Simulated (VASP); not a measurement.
# Na2S: Na into a neighbouring Na vacancy

How hard is this move in Na2S: Na into a neighbouring Na vacancy? Both ends are relaxed first, then a band of images between them. The start is a cell from a database of measured crystal structures.

Main program and level: VASP 6.6.1; PBEsol; plane waves and PAW (S, Na).

The database entry behind the starting cell differs from later determinations by our own check (about 0.15 % long), so it need not match the best structure at ambient conditions.

## 1. The host crystal

The structure is cubic, space group Fm-3m (No. 225). The conventional cell has a = 6.547 Å, b = 6.547 Å, c = 6.547 Å, α = 90.00°, β = 90.00°, γ = 90.00°. Nearest to S lie 8 Na at 2.83 Å. Nearest to Na lie 4 S at 2.83 Å. Farther neighbours and most contacts between anions are not listed.

Structure file:

```cif
data_structure
_symmetry_space_group_name_H-M 'P 1'
_symmetry_Int_Tables_number 1
_cell_length_a 4.6294
_cell_length_b 4.6294
_cell_length_c 4.6294
_cell_angle_alpha 60.000
_cell_angle_beta 60.000
_cell_angle_gamma 60.000
_cell_volume 70.16
loop_
_atom_site_label
_atom_site_type_symbol
_atom_site_fract_x
_atom_site_fract_y
_atom_site_fract_z
_atom_site_occupancy
S1 S 0.00000 0.00000 0.00000 1
Na2 Na 0.75000 0.75000 0.75000 1
Na3 Na 0.25000 0.25000 0.25000 1
```

## 2. Relax the host

The later steps need the crystal at this functional's own lattice; a raised cutoff keeps the stress reliable while the cell changes.

The input, INCAR:

```
SYSTEM = Na2S
PREC = Accurate
ENCUT = 350
EDIFF = 1E-06
NELM = 120
ISMEAR = 0
SIGMA = 0.1
LREAL = .FALSE.
ALGO = Normal
GGA = PS
NBANDS = 10
LORBIT = 11
LWAVE = .FALSE.
LCHARG = .FALSE.
KPAR = 6
IBRION = 2
NSW = 40
ISIF = 3
EDIFFG = -0.02
POTIM = 0.4
```

The input, POSCAR:

```
Na2S
1.0
    0.0000000000      3.2735000000      3.2735000000
    3.2735000000      0.0000000000      3.2735000000
    3.2735000000      3.2735000000      0.0000000000
S Na
1 2
Direct
    0.0000000000      0.0000000000      0.0000000000
    0.7500000000      0.7500000000      0.7500000000
    0.2500000000      0.2500000000      0.2500000000
```

The input, KPOINTS:

```
Automatic mesh
0
Gamma
5 5 5
0 0 0
```

PAW data sets: S and Na (PBE family, release 64).

The run is started by

```sh
$ mpirun -np 6 vasp_std
```

What it wrote:

```text
[banner, memory and clock lines left out]
running    6 mpi-ranks, on    1 nodes
 distrk:  each k-point on    1 cores,    6 groups
 distr:  one band on    1 cores,    1 groups

 POSCAR found type information on POSCAR S Na
 POSCAR found :  2 types and       3 ions
|                                                                             |
|           W    W    AA    RRRRR   N    N  II  N    N   GGGG   !!!           |
|           W    W   A  A   R    R  NN   N  II  NN   N  G    G  !!!           |
|           W    W  A    A  R    R  N N  N  II  N N  N  G       !!!           |
|           W WW W  AAAAAA  RRRRR   N  N N  II  N  N N  G  GGG   !            |
|           WW  WW  A    A  R   R   N   NN  II  N   NN  G    G                |
|           W    W  A    A  R    R  N    N  II  N    N   GGGG   !!!           |
|                                                                             |
|     For optimal performance we recommend to set                             |
|       NCORE = 2 up to number-of-cores-per-socket                            |
|     NCORE specifies how many cores store one orbital (NPAR=cpu/NCORE).      |
|     This setting can greatly improve the performance of VASP for DFT.       |
|     The default, NCORE=1 might be grossly inefficient on modern             |
|     multi-core architectures or massively parallel machines. Do your        |
|     Unfortunately you need to use the default for GW and RPA                |
|     calculations (for HF NCORE is supported but not extensively tested      |
|     yet).                                                                   |
|                                                                             |

|                                                                             |
|               ----> ADVICE to this user running VASP <----                  |
|                                                                             |
|     You enforced a specific xc type in the INCAR file but a different       |
|     [... a line on the potential file left out ...]
|     I HOPE YOU KNOW WHAT YOU ARE DOING!                                     |
|                                                                             |

 LDA part: xc-table for (Slater+PW92), standard interpolation
 POSCAR, INCAR and KPOINTS ok, starting setup
 FFT: planning ... GRIDC
 FFT: planning ... GRID_SOFT
 FFT: planning ... GRID
 WAVECAR not read
 entering main loop
       N       E                     dE             d eps       ncg     rms          rms(c)
DAV:   1     0.190977274518E+02    0.19098E+02   -0.19284E+03   200   0.410E+02
DAV:   2    -0.853477975236E+01   -0.27633E+02   -0.26052E+02   280   0.775E+01
DAV:   3    -0.111627523129E+02   -0.26280E+01   -0.26222E+01   236   0.272E+01
DAV:   4    -0.112169115081E+02   -0.54159E-01   -0.54150E-01   232   0.468E+00
DAV:   5    -0.112183399886E+02   -0.14285E-02   -0.14284E-02   252   0.723E-01    0.337E+00
DAV:   6    -0.104943695164E+02    0.72397E+00   -0.21866E+00   222   0.517E+00    0.235E+00
DAV:   7    -0.104377731247E+02    0.56596E-01   -0.26985E-01   254   0.199E+00    0.176E+00
DAV:   8    -0.104387458570E+02   -0.97273E-03   -0.24207E-02   208   0.107E+00    0.967E-01
DAV:   9    -0.104377465552E+02    0.99930E-03   -0.13054E-03   218   0.191E-01    0.658E-01
DAV:  10    -0.104379666641E+02   -0.22011E-03   -0.28162E-03   212   0.218E-01    0.108E-01
DAV:  11    -0.104380276459E+02   -0.60982E-04   -0.70151E-05   240   0.449E-02    0.170E-01
DAV:  12    -0.104380117329E+02    0.15913E-04   -0.73069E-05   222   0.361E-02    0.161E-02
DAV:  13    -0.104380111378E+02    0.59508E-06   -0.10152E-05   212   0.129E-02    0.716E-03
DAV:  14    -0.104380110656E+02    0.72145E-07   -0.24165E-07   106   0.309E-03
   1 F= -.10438011E+02 E0= -.10438011E+02  d E =-.104380E+02
 curvature:   0.00 expect dE= 0.000E+00 dE for cont linesearch  0.000E+00
 trial: gam= 0.00000 g(F)=  0.225E-45 g(S)=  0.707E-02 ort = 0.000E+00 (trialstep = 0.100E+01)
 search vector abs. value=  0.707E-02
 bond charge predicted
       N       E                     dE             d eps       ncg     rms          rms(c)
DAV:   1    -0.104542182964E+02   -0.16207E-01   -0.18237E-01   202   0.211E+00    0.667E-01
DAV:   2    -0.104439786231E+02    0.10240E-01   -0.38261E-02   216   0.762E-01    0.173E-01
DAV:   3    -0.104435427546E+02    0.43587E-03   -0.41347E-03   208   0.319E-01    0.156E-01
DAV:   4    -0.104435284794E+02    0.14275E-04   -0.29020E-05   210   0.374E-02    0.135E-01
DAV:   5    -0.104435088684E+02    0.19611E-04   -0.28986E-05   204   0.289E-02    0.108E-02
DAV:   6    -0.104435081550E+02    0.71332E-06   -0.59184E-07   142   0.591E-03
   2 F= -.10443508E+02 E0= -.10443508E+02  d E =-.549709E-02
 trial-energy change:   -0.005497  1 .order   -0.005440   -0.007069   -0.003810
 step:   1.9681(harm=  2.1692)  dis= 0.00000  next Energy=   -10.445405 (dE=-0.739E-02)
 bond charge predicted
       N       E                     dE             d eps       ncg     rms          rms(c)
DAV:   1    -0.104556494246E+02   -0.12141E-01   -0.17125E-01   202   0.205E+00    0.652E-01
DAV:   2    -0.104460791546E+02    0.95703E-02   -0.35312E-02   216   0.736E-01    0.172E-01
DAV:   3    -0.104456522870E+02    0.42687E-03   -0.39609E-03   208   0.311E-01    0.152E-01
DAV:   4    -0.104456389473E+02    0.13340E-04   -0.27820E-05   208   0.367E-02    0.132E-01
DAV:   5    -0.104456209736E+02    0.17974E-04   -0.26373E-05   204   0.279E-02    0.109E-02
DAV:   6    -0.104456203282E+02    0.64543E-06   -0.53568E-07   126   0.564E-03
   3 F= -.10445620E+02 E0= -.10445620E+02  d E =-.760926E-02
 curvature:  -1.05 expect dE=-0.325E-04 dE for cont linesearch -0.325E-04
 trial: gam=-0.06175 g(F)=  0.992E-47 g(S)=  0.309E-04 ort = 0.467E-03 (trialstep = 0.119E+01)
 search vector abs. value=  0.135E-06
 reached required accuracy - stopping structural energy minimisation
```

Run time: 4.4 s. Hardware: 6 MPI ranks of Intel Xeon 6975P-C (Granite Rapids), shared host; peak memory 0.84 GiB.

Lines that name or quote the potential files are left out of all logs, and their timing lines are given in words.

OUTCAR, selected parts (step 2):

```text
ion  position               nearest neighbor table
   1  0.000  0.000  0.000-   2 2.83   2 2.83   2 2.83   3 2.83   3 2.83   3 2.83   3 2.83   2 2.83

  LATTYP: Found a face centered cubic cell.
 ALAT       =     6.5470000000

 Subroutine GETGRP returns: Found 48 space group operations
 (whereof 48 operations were pure point group operations)

The static configuration has the point symmetry O_h .

 Found     10 irreducible k-points:

   k-points           NKPTS =     10   k-points in BZ     NKDIM =     10   number of bands    NBANDS=     10

   dimension x,y,z NGX =    28 NGY =   28 NGZ =   28
   dimension x,y,z NGXF=    56 NGYF=   56 NGZF=   56

   ENCUT  =  350.0 eV  25.72 Ry    5.07 a.u.   7.06  7.06  7.06*2*pi/ulx,y,z

   NELECT =       8.0000    total number of electrons

 k-points in reciprocal lattice and weights: Automatic mesh
   0.00000000  0.00000000  0.00000000       0.008
   0.20000000  0.00000000  0.00000000       0.064
   0.40000000  0.00000000  0.00000000       0.064
   0.20000000  0.20000000  0.00000000       0.048
   0.40000000  0.20000000  0.00000000       0.192
  -0.40000000  0.20000000  0.00000000       0.192
  -0.20000000  0.20000000  0.00000000       0.096
   0.40000000  0.40000000  0.00000000       0.048
  -0.40000000  0.40000000  0.00000000       0.096
  -0.40000000  0.40000000  0.20000000       0.192

 average (electrostatic) potential at core
       1 -88.3388       2 -40.8702       3 -40.8702

 E-fermi :   0.9880

 k-point     1 :       0.0000    0.0000    0.0000
  band No.  band energies     occupation
      1      -9.6521      2.00000
      2       0.5127      2.00000
      3       0.5127      2.00000
      4       0.5127      2.00000
      5       2.9738      0.00000
      6       8.2650      0.00000
      7       8.2650      0.00000
      8       8.2650      0.00000
      9       9.8677      0.00000
    ...

 k-point     2 :       0.2000    0.0000    0.0000
  band No.  band energies     occupation
      1      -9.5697      2.00000
      2      -0.2900      2.00000
      3       0.4617      2.00000
      4       0.4617      2.00000
      5       4.0093      0.00000
      6       7.7931      0.00000
      7       8.3040      0.00000
      8       8.3040      0.00000
      9       9.4453      0.00000
    ...

 k-point     3 :       0.4000    0.0000    0.0000
  band No.  band energies     occupation
      1      -9.4292      2.00000
      2      -1.1144      2.00000
      3       0.3837      2.00000
      4       0.3837      2.00000
      5       5.1719      0.00000
      6       7.0783      0.00000
      7       7.7242      0.00000
      8       7.7242      0.00000
      9      10.9565      0.00000
    ...

  Total       -0.0283008     -0.0283008     -0.0283008      0.0000000      0.0000000     -0.0000000
  in kB       -0.6677862     -0.6677862     -0.6677862      0.0000000      0.0000000     -0.0000000
  external PRESSURE =      -0.6677862 kB  Pullay stress =       0.0000000 kB

  energy-cutoff  :      350.00
  volume of cell :       67.90
      direct lattice vectors                 reciprocal lattice vectors
    -0.000000000  3.238027438  3.238027438    -0.154414998  0.154414998  0.154414998
     3.238027438  0.000000000  3.238027438     0.154414998 -0.154414998  0.154414998
     3.238027438  3.238027438  0.000000000     0.154414998  0.154414998 -0.154414998

 POSITION                                       TOTAL-FORCE (eV/Angst)
 -----------------------------------------------------------------------------------
      0.00000      0.00000      0.00000        -0.000000     -0.000000     -0.000000
      4.85704      4.85704      4.85704         0.000000     -0.000000     -0.000000
      1.61901      1.61901      1.61901         0.000000      0.000000      0.000000
 -----------------------------------------------------------------------------------
    total drift:                                0.000000      0.000000      0.000000

  FREE ENERGIE OF THE ION-ELECTRON SYSTEM (eV)
  ---------------------------------------------------
  free  energy   TOTEN  =       -10.4456203282 eV

  energy  without entropy=      -10.4456203282  energy(sigma->0) =      -10.44562033

 reached required accuracy - stopping structural energy minimisation

 total charge
# of ion       s       p       d       tot
------------------------------------------
    1        1.305   2.419   0.000   3.724
    2        0.068   0.048   0.000   0.115
    3        0.068   0.048   0.000   0.115
--------------------------------------------------
tot          1.440   2.514   0.000   3.954

[... 3 further parts left out ...]
```

The gap is read on the k-mesh alone, so it is an upper bound where the band edges lie off the mesh. The PAW data sets were made with PBE, which is usual practice but a small mismatch for other functionals. The data set Na keeps the semicore shell frozen, which is cheaper and a little less accurate. The run keeps the 48 symmetry operations of its start, so it cannot find a distortion of lower symmetry.

The steps of the relaxation:

```
step  energy less that of the first step (eV)  largest force (eV/Å)  pressure (GPa)  volume (Å³)
   1                                   0.0000                0.0000           -0.98        70.16
   2                                  -0.0055                0.0000           -0.54        69.00
   3                                  -0.0076                0.0000           -0.07        67.90
```

```
conventional cell, symmetrised  before  after  change
                         a (Å)   6.547  6.476  -1.1 %
                         b (Å)   6.547  6.476  -1.1 %
                         c (Å)   6.547  6.476  -1.1 %
              volume (Å³/atom)   23.39  22.63  -3.2 %
```

Final coordinates:

```
S Na
1.0
     0.00000    3.23803    3.23803
     3.23803    0.00000    3.23803
     3.23803    3.23803    0.00000
S Na
1 2
Direct
  0.00000 0.00000 0.00000
  0.75000 0.75000 0.75000
  0.25000 0.25000 0.25000
```

Numbers from this step:

| Item | Value |
| --- | --- |
| electronic cycles | 26 |
| electrons | 8 |
| free energy (TOTEN) | -10.45 eV |
| Fermi energy | 0.988 eV |
| metallic | no |
| gap on the k-mesh | 2.461 eV |
| least direct gap on the k-mesh | 2.461 eV |

The run ended after 3 ionic steps, 0.008 eV below its first step, once forces and stress met EDIFFG = -0.02.

[end of part 1 of 5]

[Lines on the potential files, build, host, timing and source positions are cut from VASP's logs without a mark.]

[Logs are printed without paths, hosts, clocks, repeated set-up lines and the standing remarks that a program may print on its own settings, such as how far it seeks lower states.]

[Hosts, paths, dates, database ids (printed as entryN), source tags and the programs' standing remarks are cut or masked in the printed files.]

[Runs that stopped without an error message from VASP are left out.]
